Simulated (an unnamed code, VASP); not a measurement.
# Cross-check of HfS3 between VASP and the unnamed code

Wanted: the spread between two codes on one cell, functional and k mesh. Of the first pair: The structure shown is the end of the unnamed-code relaxation below.

Method: plane waves, with VASP 6.6.1 beside it; LDA, in the unnamed code.

**1. Set-up**

It takes space group P2_1/m (No. 11, monoclinic). Conventional cell: a = 4.969 Å, b = 3.546 Å, c = 8.707 Å, α = 90.00°, β = 97.37°, γ = 90.00°. Hf has 8 S at 2.55 to 2.64 Å nearest. Nearest to S lie 1 S at 2.09 Å and 2 Hf at 2.56 Å. Nearest to S lie 4 Hf at 2.56 to 2.64 Å. S has 1 S at 2.09 Å and 2 Hf at 2.55 Å nearest. Farther neighbours and most contacts between anions are not listed.

**2. The unnamed code: relaxation, LDA**

The unnamed code runs on its default PAW (the set named soft_2) files.

This run makes the geometry at which the two programs are then compared.

The input, input.yaml:

```yaml
crystal:
  lattice:
    - [4.9595656206, 0.0, 0.0111969156]
    - [0.0, 3.534441526, 0.0]
    - [-1.1450844567, 0.0, 8.6759868072]
  atoms:
    - { symbol: Hf, position: [0.2855286651, 0.75, 0.6566951598] }
    - { symbol: Hf, position: [0.7144713349, 0.25, 0.3433048402] }
    - { symbol: S, position: [0.8821705126, 0.75, 0.1677887268] }
    - { symbol: S, position: [0.1178294874, 0.25, 0.8322112732] }
    - { symbol: S, position: [0.2374149919, 0.25, 0.4453764387] }
    - { symbol: S, position: [0.7625850081, 0.75, 0.5546235613] }
    - { symbol: S, position: [0.5358212351, 0.25, 0.8301334834] }
    - { symbol: S, position: [0.4641787649, 0.75, 0.1698665166] }
kpoints:
  mp_grid: { grid: [4, 4, 2] }
hamiltonian:
  xc: lda
scf:
  occupations: { method: fixed }
output:
  forces: true
  stress: true
  eigenvalues: true
basis:
  ecutwfc: 260.0
relax:
  adjacent_minimum: "off"
  f_tol: 0.001
  max_steps: 60
  cell: { stress_tol: 0.01, fix: [volume] }
```

The run is started by

```
$ dft run input.yaml --threads 4 --pin off --max-ram 15360MiB --backend cpu --events-out ev --progress --plain --runs-dir out
```

Numbers of over 12 decimals in the logs are rounded to 6 here.

What it wrote:

```text
Warning: basis.ecutwfc = 260 eV is below the records' recommended 420 eV, and the density's cutoff is lower with it unless basis.ecutrho_ratio is high enough to keep the records' density cutoff: compare with a run at a higher cutoff
Engine: dft, aarch64-unknown-linux-gnu
Pseudopotentials: kind: paw
Pseudopotential: Hf, paw, valence charge 26, recommended cutoff 420 eV (normal), Hf.paw
Pseudopotential: S, paw, valence charge 6, recommended cutoff 420 eV (normal), S.paw
Functional definition: SPW92
  exchange = slater_x
  correlation = pw_c
Crystal: 8 atoms, lattice volume = 152.129 Å³
Basis set: ecut = 260 eV, 1465 PW (Γ)
Bands: 53, of which v1, the nominal top of the filled ones, is band 44 counted from 1 (43 counted from 0)
Symmetry: 4 space group operations
Space group: P21/m (ITA 11), of the structure as read, at distance tolerance 5.3e-5 Å
k-points: 18 of 32
Non-local potential: Hf, projectors of the file, l = 0: 3, l = 1: 2, l = 2: 2, l = 3: 3
Non-local potential: S, projectors of the file, l = 0: 2, l = 1: 2, l = 2: 2
PAW form: soft (Blöchl's): semilocal exchange-correlation on the pseudo side does not see the compensation charge
PAW frozen core: Hf, regenerated for the run's functional, and the local potential with it (the file was generated under x = pbe(κ = 0.804, μ = 0.219515), c = pbe(β = 0.066725))
PAW frozen core: S, regenerated for the run's functional, and the local potential with it (the file was generated under x = pbe(κ = 0.804, μ = 0.219515), c = pbe(β = 0.066725))
PAW one-centre angular grid: Hf, 590 points (default); XC on 64 Gauss nodes
PAW one-centre angular grid: S, 110 points (default); XC on 64 Gauss nodes
Initial density: superposition of atomic densities (neutral atoms: chi_scale 0, normalization atom), corrected by the library's trained network
Initial wavefunctions: pseudopotential atomic-orbital guess
Functional: x = slater, c = lda
SCF iter   1: F=—  HF=-36179.583681 eV  |F-HF|=—  |Δ(HF+E_count)|=         —  Δρ=8.82e-3  dr2=1.94e-1  ethr=1.77e-3  ⟨swp⟩=4.9  Hψ=3081  notcnv=0  defer=123
preconditioner: auto → Resta (q_TF=auto, 2.490 Å⁻¹)  ε∞=5.9  [insulator: Δε(μ)=0.713 eV  Ē_g=11.562 eV  n_scr=40 (ndim 8)  ℏωp=25.5 eV  f_vac=0.021  ε∞_Penn≈5.9]
SCF iter   2: F=—  HF=-36179.255925 eV  |F-HF|=—  |Δ(HF+E_count)|=   3.28e-1  Δρ=5.15e-3  dr2=6.58e-2  ethr=2.20e-4  ⟨swp⟩=2.0  Hψ=1927  notcnv=0  defer=125
SCF iter   3: F=—  HF=-36179.220725 eV  |F-HF|=—  |Δ(HF+E_count)|=   3.52e-2  Δρ=1.97e-3  dr2=4.82e-3  ethr=7.48e-5  ⟨swp⟩=2.5  Hψ=1735  notcnv=0  defer=126
SCF iter   4: F=—  HF=-36179.217515 eV  |F-HF|=—  |Δ(HF+E_count)|=   3.21e-3  Δρ=6.38e-4  dr2=6.34e-4  ethr=5.47e-6  ⟨swp⟩=2.0  Hψ=1517  notcnv=0  defer=126
SCF iter   5: F=—  HF=-36179.217298 eV  |F-HF|=—  |Δ(HF+E_count)|=   2.17e-4  Δρ=1.48e-4  dr2=4.61e-5  ethr=7.20e-7  ⟨swp⟩=2.0  Hψ=1683  notcnv=0  defer=121
[...]
basis re-selected at this cell: Δ(F+E_penalty+E_count) = -1.164e-10 eV, ΔP = +0.000 GPa vs the last step (what re-selecting the basis moved, of the pressure what is left beyond the Pulay correction that the steps carried, after the strain that the cell walked since its last selection, with what the two solves' SCF thresholds leave and, on support functions, any second-order correction that the steps lacked; it is no  [...]
SCF converged after 5 iterations
Free energy (F): -36179.228710 eV
Harris-Foulkes:  -36179.228710 eV  (|F-HF|=7.28e-12)
Internal energy: -36179.228710 eV  (E = F + TS)
E sigma→0 (E₀):  -36179.228710 eV
Fermi energy:    10.098259 eV
--- Per-component energies (eV) ---
  E_band       = -341.300647
  E_kinetic    = 1500.125401
  E_local      = -16913.910436  (includes V_loc(G=0)·N_el)
  E_nonlocal   = -2231.348910
  E_hartree    = 7845.833720
  E_xc         = -1176.816649
  E_vxc        = -1065.124652  (∫ρ·V_xc dr)
  E_paw        = -16838.705712  (= ΣΔE_a)
  E_vpaw       = 2677.290295  (= ΣTr[D̂ρ^β])
  E_aug_tail   = 0.000073  (compensation charges beyond the density's cutoff)
  E_ewald      = -8370.239868
  E_core_change = 5.833670  (= ΣΔE_core)
  E_smearing   = -0.000000  (= −TS)
  E_closure    = -0.000000  (closes the sum)
  Σ components = -36179.228710   (vs F -36179.228710, Δ=0.00e0)
--- Forces (eV/Å), atoms counted from 1 ---
  atom   1  Hf    -0.00000648     0.00000000     0.00003112
  atom   2  Hf     0.00000648    -0.00000000    -0.00003112
  atom   3  S     -0.00013493     0.00000000    -0.00004040
  atom   4  S      0.00013493    -0.00000000     0.00004040
  atom   5  S     -0.00007996    -0.00000000    -0.00002823
  atom   6  S      0.00007996     0.00000000     0.00002823
  atom   7  S     -0.00009604     0.00000000    -0.00011037
  atom   8  S      0.00009604    -0.00000000     0.00011037
  max |Σ_I F_I| component: 4.07e-20 eV/Å
--- Stress (GPa, compression-positive) ---
        0.607331      -0.000000       0.000657
       -0.000000       0.607883       0.000000
        0.000657       0.000000       0.595422
  P = ⅓ Tr σ = 0.6035 GPa (6.035 kbar)
--- Band table (eV; the first three rows and the last of 18) ---
  k-point 0: bands = [... 40 lower, 9.5017, 9.6656, 9.9733, 10.0563, 10.9471, 11.7239, 13.8520, 13.9373, ... 5 higher]
  k-point 1: bands = [... 40 lower, 9.6251, 9.6432, 9.9098, 9.9551, 10.9121, 11.7351, 13.8881, 13.9315, ... 5 higher]
  k-point 2: bands = [... 40 lower, 8.7720, 8.9354, 9.2930, 9.2986, 12.5914, 12.9180, 13.9213, 13.9653, ... 5 higher]
  k-point 17: bands = [... 40 lower, 8.3983, 8.3983, 8.8252, 8.8252, 11.3769, 11.3769, 13.6653, 13.6653, ... 5 higher]
--- Relaxed structure (14 steps of the walk, 13 accepted, 5 SCFs on fresh bases) ---
  F+E_penalty+E_count = -36179.22871006 eV   max|allowed force component| = 1.349e-4 eV/Å   (the final SCF, on the basis selected at the relaxed cell)
  cell:  # Å, volume = 152.1292 Å³
    - [4.968845, -3.5564589237806022e-19, 0.014365]
    - [-2.5510195945164634e-19, 3.545686, 7.310314343833539e-19]
    - [-1.141585, 1.877109104845964e-18, 8.631593]
  atoms:
    - { symbol: Hf, position: [0.285428, 0.75, 0.658207] }
    - { symbol: Hf, position: [0.714572, 0.25, 0.341793] }
    - { symbol: S, position: [0.881554, 0.75, 0.163950] }
    - { symbol: S, position: [0.118446, 0.25, 0.836050] }
    - { symbol: S, position: [0.237314, 0.25, 0.444746] }
    - { symbol: S, position: [0.762686, 0.75, 0.555254] }
    - { symbol: S, position: [0.537389, 0.25, 0.832277] }
    - { symbol: S, position: [0.462611, 0.75, 0.167723] }
```

It took 19 s on 4 threads of Arm Neoverse V2, shared host; peak memory 0.44 GiB.

**3. VASP: single point, LDA, cell relaxed in part, pair 1**

The same cell, functional (in two slightly different forms) and mesh now go to VASP, with its own data sets.

Lines of VASP's logs that name or quote its potential files are left out.

The input, INCAR:

```
SYSTEM = HfS3
PREC = Accurate
ENCUT = 500
EDIFF = 1E-06
NELM = 120
ISMEAR = 0
SIGMA = 0.01
LREAL = .FALSE.
ALGO = Normal
GGA = CA
NBANDS = 36
LASPH = .TRUE.
LORBIT = 11
LWAVE = .FALSE.
LCHARG = .FALSE.
ISIF = 2
GGA_COMPAT = .FALSE.
EFERMI = MIDGAP
KPAR = 2
```

The input, POSCAR:

```
HfS3
1.0
    4.9688453321      0.0000000000      0.0143648158
    0.0000000000      3.5456859994      0.0000000000
   -1.1415850204      0.0000000000      8.6315927297
Hf S
2 6
Direct
    0.2854275557      0.7500000000      0.6582066513
    0.7145724443      0.2500000000      0.3417933487
    0.8815536005      0.7500000000      0.1639501420
    0.1184463995      0.2500000000      0.8360498580
    0.2373140742      0.2500000000      0.4447462301
    0.7626859258      0.7500000000      0.5552537699
    0.5373893987      0.2500000000      0.8322769573
    0.4626106013      0.7500000000      0.1677230427
```

The input, KPOINTS:

```
Automatic mesh
0
Gamma
4 4 2
0 0 0
```

PAW data sets: Hf_pv and S (LDA family, release 64).

The run is started by

```
$ mpirun -np 2 vasp_std
```

What it wrote:

```text
[banner, memory and clock lines left out]
running    2 mpi-ranks, on    1 nodes
 distrk:  each k-point on    1 cores,    2 groups
 distr:  one band on    1 cores,    1 groups

 POSCAR found type information on POSCAR HfS
 POSCAR found :  2 types and       8 ions
 LDA part: xc-table for (Slater(with rela. corr.)+CA(PZ))
 , standard interpolation
 POSCAR, INCAR and KPOINTS ok, starting setup
 FFT: planning ... GRIDC
 FFT: planning ... GRID_SOFT
 FFT: planning ... GRID
 WAVECAR not read
 entering main loop
       N       E                     dE             d eps       ncg     rms          rms(c)
DAV:   1     0.297162079463E+03    0.29716E+03   -0.27142E+04  1328   0.137E+03
DAV:   2    -0.387510876645E+02   -0.33591E+03   -0.32743E+03  1612   0.299E+02
DAV:   3    -0.620846692964E+02   -0.23334E+02   -0.23114E+02  1624   0.668E+01
DAV:   4    -0.625983220847E+02   -0.51365E+00   -0.51191E+00  1728   0.113E+01
DAV:   5    -0.626088964176E+02   -0.10574E-01   -0.10564E-01  1680   0.157E+00    0.745E+01
DAV:   6    -0.599921519561E+02    0.26167E+01   -0.70298E+00  1512   0.978E+00    0.505E+01
DAV:   7    -0.598544912060E+02    0.13766E+00   -0.32608E+00  1752   0.798E+00    0.446E+00
DAV:   8    -0.597338718186E+02    0.12062E+00   -0.85155E-01  1556   0.412E+00    0.285E+00
DAV:   9    -0.597359157907E+02   -0.20440E-02   -0.99589E-02  1704   0.122E+00    0.100E+00
DAV:  10    -0.597347729153E+02    0.11429E-02   -0.13832E-02  1612   0.468E-01    0.868E-01
DAV:  11    -0.597343521851E+02    0.42073E-03   -0.24438E-03  1584   0.214E-01    0.114E-01
DAV:  12    -0.597343241177E+02    0.28067E-04   -0.20385E-04  1660   0.716E-02    0.681E-02
DAV:  13    -0.597343238609E+02    0.25683E-06   -0.29645E-05  1640   0.219E-02    0.513E-02
DAV:  14    -0.597343238369E+02    0.24034E-07   -0.13484E-05  1516   0.129E-02    0.488E-02
DAV:  15    -0.597343227742E+02    0.10627E-05   -0.33095E-06  1240   0.775E-03    0.691E-03
DAV:  16    -0.597343227773E+02   -0.31278E-08   -0.39231E-07   864   0.313E-03
   1 F= -.59734323E+02 E0= -.59734323E+02  d E =0.000000E+00
```

OUTCAR, selected parts (step 3):

```text
ion  position               nearest neighbor table
   1  0.285  0.750  0.658-   7 2.55   7 2.55   5 2.56   5 2.56   4 2.56   4 2.56   6 2.64   6 2.64

  LATTYP: Found a simple monoclinic cell.
 ALAT       =     4.9688660962
 B/A-ratio  =     0.7135805093
 C/A-ratio  =     1.7522622605
 COS(beta)  =    -0.1282482881

 Subroutine GETGRP returns: Found  4 space group operations
 (whereof  2 operations were pure point group operations)

The static configuration has the point symmetry S_2 .
 The point group associated with its full space group is C_2h.

 Found     18 irreducible k-points:

   k-points           NKPTS =     18   k-points in BZ     NKDIM =     18   number of bands    NBANDS=     36

   dimension x,y,z NGX =    36 NGY =   28 NGZ =   64
   dimension x,y,z NGXF=    72 NGYF=   56 NGZF=  128

   ENCUT  =  500.0 eV  36.75 Ry    6.06 a.u.   9.06  6.46 15.87*2*pi/ulx,y,z

   NELECT =      56.0000    total number of electrons

 k-points in reciprocal lattice and weights: Automatic mesh
   0.00000000  0.00000000  0.00000000       0.031
   0.25000000  0.00000000 -0.00000000       0.062
   0.50000000  0.00000000 -0.00000000       0.031
   0.00000000  0.25000000  0.00000000       0.062
   0.25000000  0.25000000 -0.00000000       0.125
   0.50000000  0.25000000 -0.00000000       0.062
   0.00000000  0.50000000  0.00000000       0.031
   0.25000000  0.50000000 -0.00000000       0.062
   0.50000000  0.50000000 -0.00000000       0.031
[...]
0.25000000  0.50000000  0.50000000       0.062
   0.50000000  0.50000000  0.50000000       0.031

 average (electrostatic) potential at core
       1 -37.4017       2 -37.4017       3 -87.0919       4 -87.0919       5 -86.2202
       6 -86.2202       7 -87.1131       8 -87.1131

 E-fermi :   5.2443

 k-point     1 :       0.0000    0.0000    0.0000
  band No.  band energies     occupation
    ...
     24       4.2096      2.00000
     25       4.2423      2.00000
     26       4.4036      2.00000
     27       4.7020      2.00000
     28       4.7838      2.00000
     29       5.6979      0.00000
     30       6.4771      0.00000
     31       8.5822      0.00000
     32       8.6815      0.00000
     33       9.1001      0.00000
    ...

 k-point     2 :       0.2500    0.0000   -0.0000
  band No.  band energies     occupation
    ...
     24       3.6027      2.00000
     25       4.3797      2.00000
     26       4.4228      2.00000
     27       4.6083      2.00000
     28       4.8262      2.00000
     29       5.9975      0.00000
     30       6.5032      0.00000
     31       7.4764      0.00000
     32       7.7952      0.00000
     33       8.2284      0.00000
    ...

 k-point     3 :       0.5000    0.0000   -0.0000
  band No.  band energies     occupation
    ...
     24       2.9476      2.00000
     25       4.0889      2.00000
     26       4.4912      2.00000
     27       4.6010      2.00000
     28       4.6028      2.00000
     29       5.7604      0.00000
     30       6.1780      0.00000
     31       6.4688      0.00000
     32       6.4693      0.00000
     33       7.7826      0.00000
    ...

  Total       -0.2526664      0.1569695      0.1716578      0.0000000      0.0000000      0.0207280
  in kB       -2.6610026      1.6531533      1.8078463      0.0000000      0.0000000      0.2183010
  external PRESSURE =       0.2666657 kB  Pullay stress =       0.0000000 kB

  energy-cutoff  :      500.00
  volume of cell :      152.13
      direct lattice vectors                 reciprocal lattice vectors
     4.968845332  0.000000000  0.014364816     0.201177080  0.000000000  0.026606995
     0.000000000  3.545685999  0.000000000     0.000000000  0.282032870  0.000000000
    -1.141585020  0.000000000  8.631592730    -0.000334802  0.000000000  0.115809194

 POSITION                                       TOTAL-FORCE (eV/Angst)
 -----------------------------------------------------------------------------------
      0.66685      2.65926      5.68547         0.001456     -0.000000      0.018211
      3.16041      0.88642      2.96049        -0.001456      0.000000     -0.018211
      4.19314      2.65926      1.42781        -0.153444      0.000000      0.036005
     -0.36588      0.88642      7.21814         0.153444      0.000000     -0.036005
      0.67146      0.88642      3.84228         0.000748      0.000000      0.007101
      3.15580      2.65926      4.80368        -0.000748      0.000000     -0.007101
      1.72009      0.88642      7.19160        -0.154329      0.000000     -0.036742
      2.10717      2.65926      1.45436         0.154329      0.000000      0.036742
 -----------------------------------------------------------------------------------
    total drift:                                0.000000      0.000000     -0.000000

  FREE ENERGIE OF THE ION-ELECTRON SYSTEM (eV)
  ---------------------------------------------------
  free  energy   TOTEN  =       -59.7343227773 eV

  energy  without entropy=      -59.7343227773  energy(sigma->0) =      -59.73432278

 total charge
# of ion       s       p       d       tot
------------------------------------------
    1        0.294   6.515   1.636   8.445
    2        0.294   6.515   1.636   8.445
    3        1.368   2.319   0.000   3.687
    4        1.368   2.319   0.000   3.687
    5        1.321   2.463   0.000   3.785
    6        1.321   2.463   0.000   3.785
    7        1.366   2.325   0.000   3.692
    8        1.366   2.325   0.000   3.692
--------------------------------------------------
tot          8.698  27.245   3.272  39.215

[... 3 further parts left out ...]
```

Harder data sets than Hf_pv exist (the GW ones), and pressures, volumes and forces can shift noticeably with them.

**4. Side by side**

Known differences besides the potentials themselves: the two LDA forms differ slightly; fixed occupations in the unnamed code, narrow Gaussian smearing in VASP; the data sets hold 88 valence electrons in the unnamed code (on its default PAW (the set named soft_2) files) and 56 in VASP; the cutoff is 260 eV in the unnamed code and 500 eV in VASP; VASP's log shows a relativistic correction to its local exchange, the unnamed code's none; the unnamed code's pressure holds a Pulay correction, VASP's none; the unnamed code's log warns that its cutoff lies below the recommended one. Total energies have different zeros and are not compared.

Both answers:

| quantity | unnamed code | VASP | difference |
| --- | --- | --- | --- |
| pressure (GPa) | 0.60 | 0.03 | +0.58 |
| gap on the k mesh (eV) | 0.814 | 0.836 | -0.022 |

Forces (eV/Å; atoms numbered as in POSCAR):

| atom | unnamed code x, y, z | VASP x, y, z |
| --- | --- | --- |
| Hf1 | 0.000, 0.000, 0.000 | 0.001, 0.000, 0.018 |
| Hf2 | 0.000, 0.000, 0.000 | -0.001, 0.000, -0.018 |
| S3 | 0.000, 0.000, 0.000 | -0.153, 0.000, 0.036 |
| S4 | 0.000, 0.000, 0.000 | 0.153, 0.000, -0.036 |
| S5 | 0.000, 0.000, 0.000 | 0.001, 0.000, 0.007 |
| S6 | 0.000, 0.000, 0.000 | -0.001, 0.000, -0.007 |
| S7 | 0.000, 0.000, 0.000 | -0.154, 0.000, -0.037 |
| S8 | 0.000, 0.000, 0.000 | 0.154, 0.000, 0.037 |

The forces differ by 65 meV/Å r.m.s., where the r.m.s. force is 0.000 eV/Å in the unnamed code and 0.065 eV/Å in VASP: the atoms lie near their places of rest in the unnamed code, so a percentage would say little (all taken over all components). A gap on the mesh is an upper bound, since the band edges may lie between its points; neither run holds spin-orbit coupling, which can move the band edges of a compound of Hf.

**5. The unnamed code: relaxation, LDA**

The two programs are compared at the cell with which this relaxation starts, whose forces are those of its first step. The cell compared in this pair holds 156.76 Å³, against 152.13 Å³ for the pair before.

The structure compared here is the start of the unnamed-code relaxation; VASP solves that cell, so the two are compared at the walk's first step.

input.yaml, as its differences from that of step 2:

```diff
@@ -2,5 +2,5 @@
   lattice:
-    - [4.9595656206, 0.0, 0.0111969156]
-    - [0.0, 3.534441526, 0.0]
-    - [-1.1450844567, 0.0, 8.6759868072]
+    - [5.0094138413, 0.0, 0.0113094549]
+    - [0.0, 3.5699659317, 0.0]
+    - [-1.1565936143, 0.0, 8.7631884975]
   atoms:
```

The run is started by

```
$ dft run input.yaml --threads 4 --pin off --max-ram 15360MiB --backend cpu --events-out ev --progress --plain --runs-dir out
```

What it wrote:

```text
[...]
Crystal: 8 atoms, lattice volume = 156.763 Å³
Basis set: ecut = 260 eV, 1493 PW (Γ)
Bands: 53, of which v1, the nominal top of the filled ones, is band 44 counted from 1 (43 counted from 0)
Symmetry: 4 space group operations
[...]
k-points: 18 of 32
[...]
- [-1.154583, 0.0, 8.805831]
  atoms:
    - { symbol: Hf, position: [0.285260, 0.75, 0.655161] }
    - { symbol: Hf, position: [0.714740, 0.25, 0.344839] }
    - { symbol: S, position: [0.883408, 0.75, 0.171656] }
    - { symbol: S, position: [0.116592, 0.25, 0.828344] }
    - { symbol: S, position: [0.237619, 0.25, 0.445975] }
    - { symbol: S, position: [0.762381, 0.75, 0.554025] }
    - { symbol: S, position: [0.533615, 0.25, 0.827806] }
    - { symbol: S, position: [0.466385, 0.75, 0.172194] }
[key lines of the parts left out:]
SCF converged after 5 iterations
Free energy (F): -36179.219092 eV
Fermi energy:    9.594053 eV
P = ⅓ Tr σ = -0.5655 GPa (-5.655 kbar)
```

Wall time 22 s (4 threads of Arm Neoverse V2, shared host); peak memory 0.44 GiB.

[end of part 1 of 2]

[Lines on the potential files, build, host, timing and source positions are cut from VASP's logs without a mark.]

[Logs are printed without paths, hosts, clocks, repeated set-up lines and the standing remarks that a program may print on its own settings, such as how far it seeks lower states.]

[Hosts, paths, dates, database ids (printed as entryN), source tags and the programs' standing remarks are cut or masked in the printed files.]

[VASP runs that did not converge can be left out without a line of their own.]
